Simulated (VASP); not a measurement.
# ZnBr2: band edges, masses and strain, part 11 of 11

Wanted: where the band edges of ZnBr2 lie, how heavy the carriers are and how strain moves the gap. The start is a computed cell from the Materials Project.

VASP 6.6.1, plane waves and PAW; the level of theory is named at each step.

So far. Step 24 (Bands of the strained cell): The run ends at a pressure of -1.66 GPa, with forces up to 0.0024 eV/Å. Step 26 (Orbitals for bands with HSE06): At this level the gap is 3.16 eV on the k-mesh of the self-consistent run, which can miss the band edges.

### 27. Bands with HSE06

This step: HSE06; plane waves and PAW (Zn, Br) (VASP 6.6.1).

A quarter of screened exact exchange corrects much of the semilocal gap error; its cost forces a coarser mesh.

INCAR reads:

```
SYSTEM = ZnBr2
PREC = Accurate
ENCUT = 400
EDIFF = 1E-06
NELM = 100
ISMEAR = 0
SIGMA = 0.02
LREAL = .FALSE.
ALGO = Normal
LHFCALC = .TRUE.
AEXX = 0.25
GGA = PE
HFSCREEN = 0.2
LASPH = .TRUE.
NBANDS = 19
PRECFOCK = Fast
LORBIT = 11
LWAVE = .FALSE.
LCHARG = .FALSE.
KPAR = 4
ISIF = 2
```

POSCAR reads:

```
ZnBr2
1.0
    3.1604700000     -2.1405320000      0.0000000000
    3.1604700000      2.1405320000      0.0000000000
   -1.2406700000      0.0000000000      6.9558430000
Zn Br
1 2
Direct
    0.0000000000      0.0000000000      0.0000000000
    0.2703384834      0.2703384834      0.7969717345
    0.7296615166      0.7296615166      0.2030282655
```

KPOINTS reads:

```
Automatic mesh
0
Gamma
4 4 2
0 0 0
```

KPOINTS_OPT reads:

```
Line mode
8
Line-mode
Reciprocal
  0.00000000   0.00000000   0.00000000 GAMMA
 -0.50000000  -0.50000000   0.00000000 Y

 -0.50000000  -0.50000000   0.00000000 Y
 -0.52461403  -0.52461403   0.31338310 F

 -0.52461403  -0.52461403   0.31338310 F
 -0.50000000  -0.50000000   0.50000000 L

 -0.50000000  -0.50000000   0.50000000 L
 -0.65026107  -0.34973893   0.50000000 I

 -0.34973893   0.34973893   0.50000000 I1
  0.00000000   0.00000000   0.50000000 Z

  0.00000000   0.00000000   0.50000000 Z
 -0.47538597  -0.47538597   0.68661690 F1

 -0.50000000  -0.50000000   0.00000000 Y
 -0.63167368  -0.36832632   0.00000000 X1

 -0.36832632   0.36832632   0.00000000 X
  0.00000000   0.00000000   0.00000000 GAMMA

  0.00000000   0.00000000   0.00000000 GAMMA
 -0.50000000   0.00000000   0.00000000 N

 -0.50000000   0.00000000   0.50000000 M
  0.00000000   0.00000000   0.00000000 GAMMA
```

Potentials, in the order of the species: Zn and Br (PBE family, release 64).

The WAVECAR or CHGCAR of an earlier step is read.

Launch:

```bash
> mpirun -np 4 vasp_std
```

The program printed:

```text
[banner, memory and clock lines left out]
running    4 mpi-ranks, on    1 nodes
 distrk:  each k-point on    1 cores,    4 groups
 distr:  one band on    1 cores,    1 groups

 POSCAR found type information on POSCAR ZnBr
 POSCAR found :  2 types and       3 ions
 LDA part: xc-table for (Slater+PW92), standard interpolation
 found WAVECAR, reading the header
 POSCAR, INCAR and KPOINTS ok, starting setup
 FFT: planning ... GRIDC
 FFT: planning ... GRID_SOFT
 FFT: planning ... GRID
 reading WAVECAR
 the WAVECAR file was read successfully
 initial charge from wavefunction
 entering main loop
       N       E                     dE             d eps       ncg     rms          rms(c)
DAV:   1    -0.865405522504E+01   -0.86541E+01   -0.81143E-01   616   0.211E+01    0.167E+00
DAV:   2    -0.864484369334E+01    0.92115E-02   -0.17120E-01   602   0.619E+00    0.852E-01
DAV:   3    -0.864260902897E+01    0.22347E-02   -0.21089E-02   710   0.181E+00    0.448E-01
DAV:   4    -0.864227696639E+01    0.33206E-03   -0.18744E-03   568   0.382E-01    0.255E-01
DAV:   5    -0.864215826853E+01    0.11870E-03   -0.22822E-04   605   0.129E-01    0.147E-01
DAV:   6    -0.864211781630E+01    0.40452E-04   -0.45603E-05   618   0.578E-02    0.843E-02
DAV:   7    -0.864210345285E+01    0.14363E-04   -0.11362E-05   624   0.256E-02    0.479E-02
DAV:   8    -0.864209896563E+01    0.44872E-05   -0.37510E-06   596   0.149E-02    0.271E-02
DAV:   9    -0.864209749972E+01    0.14659E-05   -0.10334E-06   412   0.861E-03    0.156E-02
DAV:  10    -0.864209697241E+01    0.52731E-06   -0.40754E-07   293   0.591E-03
   1 F= -.86420970E+01 E0= -.86420970E+01  d E =-.154549E-11
 Start KPOINTS_OPT (optional k-point list driver)
k-point batch [1-14\80]
       N       E                     dE             ncg
DAV:   1    -0.517090747156E+01   -0.76944E+04      532
DAV:   2    -0.250040727848E+04   -0.24952E+04      578
DAV:   3    -0.280236823177E+04   -0.30196E+03      604
DAV:   4    -0.281124627197E+04   -0.88780E+01      586
DAV:   5    -0.281134773519E+04   -0.10146E+00      622
DAV:   6    -0.281134895808E+04   -0.12229E-02      627
DAV:   7    -0.281134897912E+04   -0.21034E-04      632
DAV:   8    -0.281134897966E+04   -0.54294E-06      485
[...]
k-point batch [71-80\80]
       N       E                     dE             ncg
DAV:   1     0.152657012687E+04   -0.38525E+04      388
DAV:   2    -0.319189362030E+03   -0.18458E+04      415
DAV:   3    -0.537733876388E+03   -0.21854E+03      430
DAV:   4    -0.543557143930E+03   -0.58233E+01      452
DAV:   5    -0.543620938586E+03   -0.63795E-01      446
DAV:   6    -0.543621845911E+03   -0.90732E-03      462
DAV:   7    -0.543621862876E+03   -0.16966E-04      478
DAV:   8    -0.543621863346E+03   -0.46958E-06      382
```

It took 3.2 min on 4 MPI ranks of Intel Xeon 6975P-C (Granite Rapids), shared host; peak memory 1.3 GiB.

Parts of OUTCAR (step 27):

```text
   k-points           NKPTS =     14   k-points in BZ     NKDIM =     32   number of bands    NBANDS=     19

   NELECT =      26.0000    total number of electrons

  exchange ACFDT corr.  =         0.00000000  see jH, gK, PRB 81, 115126

 E-fermi :  -1.9316

 k-point     1 :       0.0000    0.0000    0.0000
  band No.  band energies     occupation
    ...
      9      -2.9089      2.00000
     10      -2.6052      2.00000
     11      -2.3296      2.00000
     12      -2.2013      2.00000
     13      -2.1148      2.00000
     14       2.4218      0.00000
     15       4.3107      0.00000
     16       5.8210      0.00000
     17       7.5483      0.00000
     18       8.5908      0.00000
    ...

  Total       -0.0911019     -1.0643382      0.2850984      0.0000000      0.0000000     -0.0319441
  in kB       -1.5509035    -18.1191181      4.8534687      0.0000000      0.0000000     -0.5438119
  external PRESSURE =      -4.9388510 kB  Pullay stress =       0.0000000 kB

 POSITION                                       TOTAL-FORCE (eV/Angst)
 -----------------------------------------------------------------------------------
      0.00000      0.00000      0.00000         0.000000      0.000000      0.000000
      0.72001      0.00000      5.54361         0.010449     -0.000000     -0.141153
      4.36026      0.00000      1.41223        -0.010449     -0.000000      0.141153
 -----------------------------------------------------------------------------------
    total drift:                                0.000000     -0.000003      0.000000

  FREE ENERGIE OF THE ION-ELECTRON SYSTEM (eV)
  ---------------------------------------------------
  free  energy   TOTEN  =        -8.6420969724 eV

  energy  without entropy=       -8.6420969724  energy(sigma->0) =       -8.64209697

[... 7 parts as in an earlier step ...]

[... 9 further parts left out ...]
```

The k-mesh is coarse for exact exchange; levels may shift by about 0.1 eV on a finer one.

This step gave:

- SCF cycles: 10
- free energy (TOTEN): -8.642 eV
- Fermi energy: -1.932 eV
- pressure: -0.4939 GPa
- least gap on mesh and path: 4.443 eV
- least direct gap on mesh and path: 4.537 eV

Electronic bands along the path, in eV, zero at the valence-band top; v1 is the highest filled band, c1 the lowest empty one:

```tsv
point	v4	v3	v2	v1	c1	c2	c3	c4
Γ	-0.58	-0.31	-0.18	-0.09	4.44	6.33	7.84	9.57
0.57 of the way	-1.73	-1.34	-0.48	-0.32	5.44	6.97	9.16	9.29
Y	-2.27	-1.48	-0.66	-0.31	4.65	6.88	8.66	9.10
0.43 of the way	-2.27	-1.47	-0.67	-0.35	4.69	6.95	8.73	9.15
F	-2.24	-1.46	-0.69	-0.46	4.81	7.17	9.04	9.34
0.43 of the way	-2.24	-1.47	-0.71	-0.50	4.85	7.24	9.26	9.42
L	-2.24	-1.47	-0.72	-0.53	4.87	7.28	9.46	9.47
0.43 of the way	-2.41	-1.63	-0.68	-0.44	5.11	7.71	9.08	9.74
I	-2.62	-2.01	-0.52	-0.37	5.74	8.81	8.90	9.80
jump to I1	-2.62	-2.01	-0.52	-0.37	5.74	8.81	8.90	9.80
0.43 of the way	-1.80	-1.34	-0.55	-0.30	6.01	8.29	8.96	9.35
Z	-0.55	-0.35	-0.33	-0.16	5.11	6.36	7.88	8.87
0.57 of the way	-1.65	-1.26	-0.56	-0.49	5.58	7.52	9.05	9.19
F1	-2.24	-1.46	-0.69	-0.46	4.81	7.17	9.04	9.34
jump to Y	-2.27	-1.48	-0.66	-0.31	4.65	6.88	8.66	9.10
0.43 of the way	-2.39	-1.55	-0.69	-0.30	4.86	7.22	8.77	9.03
X1	-2.60	-1.85	-0.65	-0.40	5.50	8.43	8.93	9.36
jump to X	-2.60	-1.85	-0.65	-0.40	5.50	8.43	8.93	9.36
0.43 of the way	-1.99	-1.46	-0.78	-0.21	6.12	8.39	9.41	10.32
Γ	-0.58	-0.31	-0.18	-0.09	4.44	6.33	7.84	9.57
0.43 of the way	-1.33	-0.85	-0.25	-0.08	5.46	7.24	8.06	9.93
N	-1.90	-0.92	-0.61	-0.06	5.28	7.81	9.59	9.91
jump to M	-1.87	-0.83	-0.41	0.00	5.00	7.38	9.24	9.29
0.43 of the way	-1.65	-0.87	-0.26	-0.06	5.58	7.13	8.49	10.37
Γ	-0.58	-0.31	-0.18	-0.09	4.44	6.33	7.84	9.57
```

Of the projections kept (Zn, Br), the largest for each band there; the rest of the weight can lie on other orbitals:

```tsv
point	v4	v3	v2	v1	c1	c2	c3	c4
Γ	Br 0.92	Br 0.98	Br 0.88	Br 1.00	Zn 0.53	Zn 0.62	Zn 0.70	Br 0.60
Y	Br 0.91	Br 0.94	Br 0.93	Br 0.90	Zn 0.62	Zn 0.50	Br 0.72	Zn 0.52
F	Br 0.91	Br 0.94	Br 0.93	Br 0.90	Zn 0.61	Zn 0.50	Br 0.72	Zn 0.51
L	Br 0.91	Br 0.94	Br 0.93	Br 0.90	Zn 0.61	Zn 0.51	Br 0.72	Zn 0.51
I	Br 0.87	Br 0.90	Br 0.96	Br 0.92	Zn 0.55	Br 0.52	Zn 0.51	Br 0.63
I1	Br 0.87	Br 0.90	Br 0.96	Br 0.92	Zn 0.55	Br 0.52	Zn 0.51	Br 0.63
```

Force by atom:

```tsv
atom	x (eV/Å)	y (eV/Å)	z (eV/Å)	size
Zn1	0.000	0.000	0.000	0.000
Br2	0.010	0.000	-0.141	0.142
Br3	-0.010	0.000	0.141	0.142
```

At this level the gap is 4.44 eV. Forces of up to 0.14 eV/Å remain, so this geometry is not at rest at this level.

### 28. Summary of results

| Item | Value |
| --- | --- |
| gap, PBEsol | 3.08 eV |
| gap with spin-orbit coupling | 3.03 eV |
| gap, HSE06 without spin-orbit coupling | 4.44 eV |
| electron masses, over edge bands and x, y, z, with spin-orbit coupling | 0.29 to 0.52 electron masses |
| hole masses, over edge bands and x, y, z, with spin-orbit coupling | 0.73 to 3.4 electron masses |
| mean electronic dielectric constant | 3.56 |

**Reading.** In this C2/m structure, which need not be the stable phase, the PBEsol gap is 3.08 eV and indirect; the smallest direct gap is 3.18 eV. Spin-orbit coupling changes the gap by -0.06 eV. HSE06, on a coarser mesh, gives 4.44 eV, 1.36 eV more. The two step lengths give masses within 3 % of each other, so the edges are near parabolic along x, y and z; other directions were not tested. Stretching all axes by 0.5 % moves the gap by -2 meV. Where a small direct gap sets a mass, a semilocal functional that makes the gap too small makes the mass too light; phonons, excitons and temperature are left out.

[Lines on the potential files, build, host, timing and source positions are cut from VASP's logs without a mark.]

[Logs are printed without paths, hosts, clocks, repeated set-up lines and the standing remarks that a program may print on its own settings, such as how far it seeks lower states.]

[Hosts, paths, dates, database ids (printed as entryN), source tags and the programs' standing remarks are cut or masked in the printed files.]

[In band tables of VASP the shares of atoms and orbitals are scaled to a sum of 1 inside the atoms' spheres.]
